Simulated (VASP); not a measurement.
**Band gap of SnS2: cutoff, mesh and cell**

Aim: test what besides the functional moves the gap of SnS2. The starting structure is a cell with measured lattice constants from the literature and the atomic positions of a computed structure of the Materials Project. The atoms were first relaxed with LDA in that cell, in a run that isn't shown, and the relaxed structure is the one below.

Main program and level: VASP 6.6.1; Kohn-Sham DFT with plane waves and PAW; LDA.

### Step 1. The starting structure

The structure is trigonal, space group P-3m1 (No. 164). Conventional cell: a = 3.646 Å, b = 3.646 Å, c = 5.893 Å, α = 90.00°, β = 90.00°, γ = 120.00°. Nearest to Sn lie 6 S at 2.56 Å. Nearest to S lie 3 Sn at 2.56 Å. Farther neighbours and most contacts between anions are not listed.

### Step 2. Reference bands

Contents of INCAR:

```
SYSTEM = SnS2
PREC = Accurate
ENCUT = 350
EDIFF = 1E-06
NELM = 100
ISMEAR = 0
SIGMA = 0.03
LREAL = .FALSE.
ALGO = Normal
GGA = CA
NBANDS = 26
LORBIT = 11
LWAVE = .FALSE.
LCHARG = .FALSE.
KPAR = 4
LASPH = .TRUE.
```

Contents of POSCAR:

```
SnS2
1.0
    3.6455999082      0.0000000000      0.0000000000
   -1.8227999541      3.1571821325      0.0000000000
    0.0000000000      0.0000000000      5.8934000000
Sn S
1 2
Direct
    0.0000000000      0.0000000000      0.0000000000
    0.6666666667      0.3333333333      0.7516123210
    0.3333333333      0.6666666667      0.2483876790
```

Contents of KPOINTS:

```
Automatic mesh
0
Gamma
8 8 4
0 0 0
```

Contents of KPOINTS_OPT:

```
Line mode
10
Line-mode
Reciprocal
  0.00000000   0.00000000   0.00000000 GAMMA
  0.50000000   0.00000000   0.00000000 M

  0.50000000   0.00000000   0.00000000 M
  0.33333333   0.33333333   0.00000000 K

  0.33333333   0.33333333   0.00000000 K
  0.00000000   0.00000000   0.00000000 GAMMA

  0.00000000   0.00000000   0.00000000 GAMMA
  0.00000000   0.00000000   0.50000000 A

  0.00000000   0.00000000   0.50000000 A
  0.50000000   0.00000000   0.50000000 L

  0.50000000   0.00000000   0.50000000 L
  0.33333333   0.33333333   0.50000000 H

  0.33333333   0.33333333   0.50000000 H
  0.00000000   0.00000000   0.50000000 A

  0.50000000   0.00000000   0.50000000 L
  0.50000000   0.00000000   0.00000000 M

  0.33333333   0.33333333   0.00000000 K
  0.33333333   0.33333333   0.50000000 H
```

Potentials, in the order of the species: Sn_d and S (LDA family, release 64).

Launch:

```
$ mpirun -np 4 vasp_std
```

Log:

```text
[banner, memory and clock lines left out]
running    4 mpi-ranks, on    1 nodes
 distrk:  each k-point on    1 cores,    4 groups
 distr:  one band on    1 cores,    1 groups

 POSCAR found type information on POSCAR SnS
 POSCAR found :  2 types and       3 ions
 LDA part: xc-table for (Slater(with rela. corr.)+CA(PZ))
 , standard interpolation
 POSCAR, INCAR and KPOINTS ok, starting setup
 FFT: planning ... GRIDC
 FFT: planning ... GRID_SOFT
 FFT: planning ... GRID
 WAVECAR not read
 entering main loop
       N       E                     dE             d eps       ncg     rms          rms(c)
DAV:   1     0.175115702073E+03    0.17512E+03   -0.91569E+03  1988   0.916E+02
DAV:   2     0.589877606764E+01   -0.16922E+03   -0.15863E+03  1978   0.293E+02
DAV:   3    -0.149125329855E+02   -0.20811E+02   -0.20553E+02  2282   0.873E+01
DAV:   4    -0.155697473482E+02   -0.65721E+00   -0.65644E+00  2170   0.167E+01
DAV:   5    -0.155872585773E+02   -0.17511E-01   -0.17508E-01  2608   0.273E+00    0.866E+00
DAV:   6    -0.151124377192E+02    0.47482E+00   -0.72585E-01  2688   0.782E+00    0.603E+00
DAV:   7    -0.150670900845E+02    0.45348E-01   -0.20729E-01  2320   0.236E+00    0.183E+00
DAV:   8    -0.150622004707E+02    0.48896E-02   -0.22231E-02  2546   0.116E+00    0.546E-01
DAV:   9    -0.150618354590E+02    0.36501E-03   -0.18053E-03  2248   0.262E-01    0.170E-01
DAV:  10    -0.150618311689E+02    0.42901E-05   -0.24704E-04  2250   0.833E-02    0.651E-02
DAV:  11    -0.150618322072E+02   -0.10382E-05   -0.18625E-05  2108   0.243E-02    0.135E-02
DAV:  12    -0.150618318083E+02    0.39890E-06   -0.13136E-06  1520   0.704E-03
   1 F= -.15061832E+02 E0= -.15061832E+02  d E =-.121386E-12
 Start KPOINTS_OPT (optional k-point list driver)
k-point batch [1-35\90]
       N       E                     dE             ncg
DAV:   1     0.836572139501E+03   -0.14657E+05     1972
DAV:   2    -0.511356167775E+04   -0.59501E+04     1976
DAV:   3    -0.584555209308E+04   -0.73199E+03     2222
DAV:   4    -0.586924435835E+04   -0.23692E+02     2216
DAV:   5    -0.586986970727E+04   -0.62535E+00     2508
DAV:   6    -0.586988711062E+04   -0.17403E-01     2298
DAV:   7    -0.586988805680E+04   -0.94618E-03     2716
DAV:   8    -0.586988807356E+04   -0.16762E-04     1950
DAV:   9    -0.586988807445E+04   -0.88846E-06     1788
[...]
k-point batch [71-90\90]
       N       E                     dE             ncg
DAV:   1     0.960833475284E+04   -0.15213E+05     1126
DAV:   2     0.617627024769E+04   -0.34321E+04     1162
DAV:   3     0.575840471347E+04   -0.41787E+03     1278
DAV:   4     0.574531897523E+04   -0.13086E+02     1312
DAV:   5     0.574497448395E+04   -0.34449E+00     1400
DAV:   6     0.574496635999E+04   -0.81240E-02     1342
DAV:   7     0.574496585988E+04   -0.50011E-03     1552
DAV:   8     0.574496585636E+04   -0.35160E-05     1134
DAV:   9     0.574496585617E+04   -0.18851E-06      894
```

Wall time 57 s (4 MPI ranks of AMD EPYC 7R43, shared host); peak memory 0.56 GiB; 3.3 min of CPU time.

The logs omit lines about the potential files and the build; timing stands in the text.

Parts of OUTCAR (step 2):

```text
ion  position               nearest neighbor table
   1  0.000  0.000  0.000-   2 2.56   3 2.56   3 2.56   2 2.56   2 2.56   3 2.56
   2  0.667  0.333  0.752-   1 2.56   1 2.56   1 2.56
   3  0.333  0.667  0.248-   1 2.56   1 2.56   1 2.56

  LATTYP: Found a hexagonal cell.
 ALAT       =     3.6455999082
 C/A-ratio  =     1.6165789303

 Subroutine GETGRP returns: Found 12 space group operations
 (whereof 12 operations were pure point group operations)

The static configuration has the point symmetry D_3d.

 Found     35 irreducible k-points:

   k-points           NKPTS =     35   k-points in BZ     NKDIM =     35   number of bands    NBANDS=     26

   dimension x,y,z NGX =    24 NGY =   24 NGZ =   36
   dimension x,y,z NGXF=    48 NGYF=   48 NGZF=   72

   ENCUT  =  350.0 eV  25.72 Ry    5.07 a.u.   5.56  5.56  8.99*2*pi/ulx,y,z

   NELECT =      26.0000    total number of electrons

 k-points in reciprocal lattice and weights: Automatic mesh
   0.00000000  0.00000000  0.00000000       0.004
   0.12500000 -0.00000000  0.00000000       0.023
   0.25000000 -0.00000000  0.00000000       0.023
   0.37500000  0.00000000  0.00000000       0.023
   0.50000000 -0.00000000  0.00000000       0.012
   0.12500000  0.12500000  0.00000000       0.023
   0.25000000  0.12500000  0.00000000       0.047
   0.37500000  0.12500000  0.00000000       0.047
   0.25000000  0.25000000  0.00000000       0.023
[...]
0.25000000  0.25000000  0.50000000       0.023
   0.37500000  0.25000000  0.50000000       0.023

 average (electrostatic) potential at core
       1-101.6123       2 -86.3758       3 -86.3758

 E-fermi :   4.6815

 k-point     1 :       0.0000    0.0000    0.0000
  band No.  band energies     occupation
    ...
      9       3.8770      2.00000
     10       3.8770      2.00000
     11       4.1855      2.00000
     12       4.1855      2.00000
     13       4.5465      2.00000
     14       6.3107      0.00000
     15       7.9978      0.00000
     16       9.8295      0.00000
     17       9.8295      0.00000
     18      13.3792      0.00000
    ...

 k-point     2 :       0.1250   -0.0000    0.0000
  band No.  band energies     occupation
    ...
      9       2.5495      2.00000
     10       3.3458      2.00000
     11       3.5256      2.00000
     12       4.3937      2.00000
     13       4.5344      2.00000
     14       7.1465      0.00000
     15       8.7069      0.00000
     16       9.5857      0.00000
     17      10.1477      0.00000
     18      12.7952      0.00000
    ...

 k-point     3 :       0.2500   -0.0000    0.0000
  band No.  band energies     occupation
    ...
      9       1.0158      2.00000
     10       2.3235      2.00000
     11       2.6399      2.00000
     12       4.3590      2.00000
     13       4.4012      2.00000
     14       7.0330      0.00000
     15       9.0595      0.00000
     16      10.5973      0.00000
     17      10.7137      0.00000
     18      11.6262      0.00000
    ...

  Total       -0.4792286     -0.4792286     -0.3828789      0.0000000      0.0000000      0.0000000
  in kB      -11.3192784    -11.3192784     -9.0435185      0.0000000      0.0000000      0.0000000
  external PRESSURE =     -10.5606917 kB  Pullay stress =       0.0000000 kB

  energy-cutoff  :      350.00
  volume of cell :       67.83
      direct lattice vectors                 reciprocal lattice vectors
     3.645599908  0.000000000  0.000000000     0.274303277  0.158369071  0.000000000
    -1.822799954  3.157182133  0.000000000     0.000000000  0.316738141  0.000000000
     0.000000000  0.000000000  5.893400000     0.000000000  0.000000000  0.169681338

 POSITION                                       TOTAL-FORCE (eV/Angst)
 -----------------------------------------------------------------------------------
      0.00000      0.00000      0.00000         0.000000      0.000000      0.000000
      1.82280      1.05239      4.42955         0.000000     -0.000000     -0.016258
     -0.00000      2.10479      1.46385        -0.000000      0.000000      0.016258
 -----------------------------------------------------------------------------------
    total drift:                                0.000000      0.000000     -0.000000

  FREE ENERGIE OF THE ION-ELECTRON SYSTEM (eV)
  ---------------------------------------------------
  free  energy   TOTEN  =       -15.0618318083 eV

  energy  without entropy=      -15.0618318083  energy(sigma->0) =      -15.06183181

 total charge
# of ion       s       p       d       tot
------------------------------------------
    1        1.039   1.081  10.147  12.267
    2        1.365   2.320   0.000   3.685
    3        1.365   2.320   0.000   3.685
--------------------------------------------------
tot          3.770   5.720  10.147  19.637

[... 3 further parts left out ...]
```

Spin-orbit coupling is off here; with elements this heavy it can split and shift levels by tenths of an eV.

The reference gap is 1.274 eV.

### Step 3. Bands with cell and atoms relaxed by LDA

Against step 2 the input has another starting structure. The cell comes from a relaxation at this level, not shown (65.08 Å³).

INCAR is that of step 2.

Contents of POSCAR:

```
SnS2
1.0
    3.6323628751      0.0000000000      0.0000000000
   -1.8161814375      3.1457185255      0.0000000000
    0.0000000000      0.0000000000      5.6955132047
Sn S
1 2
Direct
    0.0000000000      0.0000000000      0.0000000000
    0.6666666667      0.3333333333      0.7424709588
    0.3333333333      0.6666666667      0.2575290412
```

KPOINTS is that of step 2.

KPOINTS_OPT is that of step 2.

Launch:

```
$ mpirun -np 4 vasp_std
```

Log:

```text
[... set-up lines as in an earlier step ...]
 entering main loop
       N       E                     dE             d eps       ncg     rms          rms(c)
DAV:   1     0.180468908808E+03    0.18047E+03   -0.91147E+03  2026   0.945E+02
DAV:   2     0.646679959234E+01   -0.17400E+03   -0.16278E+03  2016   0.302E+02
DAV:   3    -0.149035707993E+02   -0.21370E+02   -0.21108E+02  2224   0.887E+01
DAV:   4    -0.155725063787E+02   -0.66894E+00   -0.66809E+00  2180   0.168E+01
[...]
DAV:  10    -0.150696848601E+02    0.45035E-05   -0.25199E-04  2256   0.843E-02    0.644E-02
DAV:  11    -0.150696855070E+02   -0.64694E-06   -0.17090E-05  2164   0.245E-02    0.122E-02
DAV:  12    -0.150696851590E+02    0.34804E-06   -0.12474E-06  1468   0.712E-03
   1 F= -.15069685E+02 E0= -.15069685E+02  d E =-.354052E-18
 Start KPOINTS_OPT (optional k-point list driver)
k-point batch [1-35\90]
       N       E                     dE             ncg
DAV:   1     0.130574047543E+04   -0.14412E+05     1970
DAV:   2    -0.468904323758E+04   -0.59948E+04     1968
DAV:   3    -0.542203000676E+04   -0.73299E+03     2236
DAV:   4    -0.544554934451E+04   -0.23519E+02     2262
DAV:   5    -0.544615338099E+04   -0.60404E+00     2536
DAV:   6    -0.544616778912E+04   -0.14408E-01     2290
DAV:   7    -0.544616861602E+04   -0.82690E-03     2748
DAV:   8    -0.544616862869E+04   -0.12672E-04     1888
DAV:   9    -0.544616862927E+04   -0.57532E-06     1798
[...]
k-point batch [71-90\90]
       N       E                     dE             ncg
DAV:   1     0.957758096707E+04   -0.14887E+05     1134
DAV:   2     0.615134449143E+04   -0.34262E+04     1162
DAV:   3     0.573678971023E+04   -0.41455E+03     1314
DAV:   4     0.572403539341E+04   -0.12754E+02     1264
DAV:   5     0.572371168423E+04   -0.32371E+00     1434
DAV:   6     0.572370017842E+04   -0.11506E-01     1300
DAV:   7     0.572369935833E+04   -0.82009E-03     1594
DAV:   8     0.572369935396E+04   -0.43778E-05     1178
DAV:   9     0.572369935378E+04   -0.17944E-06      978
```

Elapsed: 67 s, on 4 MPI ranks; peak memory 0.55 GiB; 3.5 min of CPU time.

From OUTCAR (step 3):

```text
  Total       -0.0659617     -0.0659617     -0.0580010     -0.0000000      0.0000000     -0.0000000
  in kB       -1.6239050     -1.6239050     -1.4279205     -0.0000000      0.0000000     -0.0000000
  external PRESSURE =      -1.5585768 kB  Pullay stress =       0.0000000 kB

 POSITION                                       TOTAL-FORCE (eV/Angst)
 -----------------------------------------------------------------------------------
      0.00000      0.00000      0.00000        -0.000000      0.000000      0.000000
      1.81618      1.04857      4.22875        -0.000000      0.000000     -0.001975
     -0.00000      2.09715      1.46676         0.000000     -0.000000      0.001975
 -----------------------------------------------------------------------------------
    total drift:                                0.000000      0.000000     -0.000000

  FREE ENERGIE OF THE ION-ELECTRON SYSTEM (eV)
  ---------------------------------------------------
  free  energy   TOTEN  =       -15.0696851590 eV

  energy  without entropy=      -15.0696851590  energy(sigma->0) =      -15.06968516

[... 1 part as in an earlier step ...]

[... 2 further parts left out ...]
[key lines of the parts left out:]
E-fermi :   5.3945
```

With cell and atoms relaxed by LDA the gap is 1.114 eV, -0.160 eV from the reference.

### Step 4. Bands with no band path

Against step 2 the input has no band path (also changed: NBANDS).

INCAR: that of step 3 with these lines changed.

```diff
@@ -10,3 +10,3 @@
 GGA = CA
-NBANDS = 26
+NBANDS = 19
 LORBIT = 11
```

Contents of POSCAR:

```
SnS2
1.0
    3.6455999082      0.0000000000      0.0000000000
   -1.8227999541      3.1571821325      0.0000000000
    0.0000000000      0.0000000000      5.8934000000
Sn S
1 2
Direct
    0.0000000000      0.0000000000      0.0000000000
    0.6666666667      0.3333333333      0.7516123210
    0.3333333333      0.6666666667      0.2483876790
```

KPOINTS is that of step 3.

Launch:

```
$ mpirun -np 4 vasp_std
```

Log:

```text
[... set-up lines as in an earlier step ...]
 entering main loop
       N       E                     dE             d eps       ncg     rms          rms(c)
DAV:   1     0.172835101914E+03    0.17284E+03   -0.10119E+04  1363   0.128E+03
DAV:   2     0.306960679820E+01   -0.16977E+03   -0.16340E+03  1456   0.326E+02
DAV:   3    -0.150245517300E+02   -0.18094E+02   -0.17913E+02  1650   0.106E+02
DAV:   4    -0.155715389870E+02   -0.54699E+00   -0.54612E+00  1594   0.196E+01
[...]
DAV:  10    -0.150618311063E+02    0.37948E-05   -0.32867E-04  1751   0.123E-01    0.681E-02
DAV:  11    -0.150618321989E+02   -0.10926E-05   -0.24757E-05  1483   0.314E-02    0.136E-02
DAV:  12    -0.150618317732E+02    0.42573E-06   -0.18205E-06  1004   0.991E-03
   1 F= -.15061832E+02 E0= -.15061832E+02  d E =-.268908E-18
```

The job ended after 20 s (4 MPI ranks; peak memory 0.46 GiB).

From OUTCAR (step 4):

```text
  Total       -0.4745643     -0.4745643     -0.3768766      0.0000000     -0.0000000      0.0000000
  in kB      -11.2091087    -11.2091087     -8.9017464      0.0000000     -0.0000000      0.0000000
  external PRESSURE =     -10.4399879 kB  Pullay stress =       0.0000000 kB

 POSITION                                       TOTAL-FORCE (eV/Angst)
 -----------------------------------------------------------------------------------
      0.00000      0.00000      0.00000        -0.000000      0.000000      0.000000
      1.82280      1.05239      4.42955         0.000000      0.000000     -0.015615
     -0.00000      2.10479      1.46385        -0.000000     -0.000000      0.015615
 -----------------------------------------------------------------------------------
    total drift:                                0.000000      0.000000     -0.000000

  FREE ENERGIE OF THE ION-ELECTRON SYSTEM (eV)
  ---------------------------------------------------
  free  energy   TOTEN  =       -15.0618317732 eV

  energy  without entropy=      -15.0618317732  energy(sigma->0) =      -15.06183177

[... 1 part as in an earlier step ...]

[... 2 further parts left out ...]
[key lines of the parts left out:]
E-fermi :   4.7193
```

With no band path the gap is 1.318 eV, +0.044 eV from the reference, read on the mesh alone.

### Step 5. Bands with a cutoff of 500 eV

Against step 2 the input has ENCUT = 500.

INCAR: that of step 4 with these lines changed.

```diff
@@ -2,3 +2,3 @@
 PREC = Accurate
-ENCUT = 350
+ENCUT = 500
 EDIFF = 1E-06
@@ -10,3 +10,3 @@
 GGA = CA
-NBANDS = 19
+NBANDS = 26
 LORBIT = 11
```

POSCAR is that of step 4.

KPOINTS is that of step 4.

KPOINTS_OPT is that of step 3.

Launch:

```
$ mpirun -np 4 vasp_std
```

Log:

```text
[... set-up lines as in an earlier step ...]
 entering main loop
       N       E                     dE             d eps       ncg     rms          rms(c)
DAV:   1     0.214892486742E+03    0.21489E+03   -0.11388E+04  1980   0.116E+03
DAV:   2     0.135553852950E+02   -0.20134E+03   -0.18772E+03  1974   0.373E+02
DAV:   3    -0.145165900247E+02   -0.28072E+02   -0.27614E+02  2262   0.103E+02
DAV:   4    -0.155612387097E+02   -0.10446E+01   -0.10430E+01  2216   0.211E+01
[...]
DAV:  10    -0.150639453917E+02    0.54134E-05   -0.24692E-04  2276   0.847E-02    0.666E-02
DAV:  11    -0.150639465751E+02   -0.11834E-05   -0.19706E-05  2084   0.252E-02    0.137E-02
DAV:  12    -0.150639461316E+02    0.44353E-06   -0.14045E-06  1446   0.735E-03
   1 F= -.15063946E+02 E0= -.15063946E+02  d E =-.127555E-30
 Start KPOINTS_OPT (optional k-point list driver)
k-point batch [1-35\90]
       N       E                     dE             ncg
DAV:   1     0.192762335245E+04   -0.16589E+05     1986
DAV:   2    -0.491544395553E+04   -0.68431E+04     1924
DAV:   3    -0.583797361127E+04   -0.92253E+03     2180
DAV:   4    -0.587210861017E+04   -0.34135E+02     2292
DAV:   5    -0.587299643764E+04   -0.88783E+00     2522
DAV:   6    -0.587302051528E+04   -0.24078E-01     2276
DAV:   7    -0.587302209177E+04   -0.15765E-02     2800
DAV:   8    -0.587302210580E+04   -0.14025E-04     2066
DAV:   9    -0.587302210613E+04   -0.33100E-06     1712
[...]
k-point batch [71-90\90]
       N       E                     dE             ncg
DAV:   1     0.120348124397E+05   -0.16413E+05     1086
DAV:   2     0.810548259105E+04   -0.39293E+04     1088
DAV:   3     0.757825841159E+04   -0.52722E+03     1330
DAV:   4     0.755900560358E+04   -0.19253E+02     1254
DAV:   5     0.755849263898E+04   -0.51296E+00     1446
DAV:   6     0.755847874534E+04   -0.13894E-01     1296
DAV:   7     0.755847786999E+04   -0.87534E-03     1606
DAV:   8     0.755847786332E+04   -0.66704E-05     1112
DAV:   9     0.755847786287E+04   -0.45873E-06     1046
```

Elapsed: 1.8 min, on 4 MPI ranks; peak memory 0.74 GiB; 5.7 min of CPU time.

(Continued in part 2 of 2.)

[Lines on the potential files, build, host, timing and source positions are cut from VASP's logs without a mark.]

[Logs are printed without paths, hosts, clocks, repeated set-up lines and the standing remarks that a program may print on its own settings, such as how far it seeks lower states.]

[Hosts, paths, dates, database ids (printed as entryN), source tags and the programs' standing remarks are cut or masked in the printed files.]
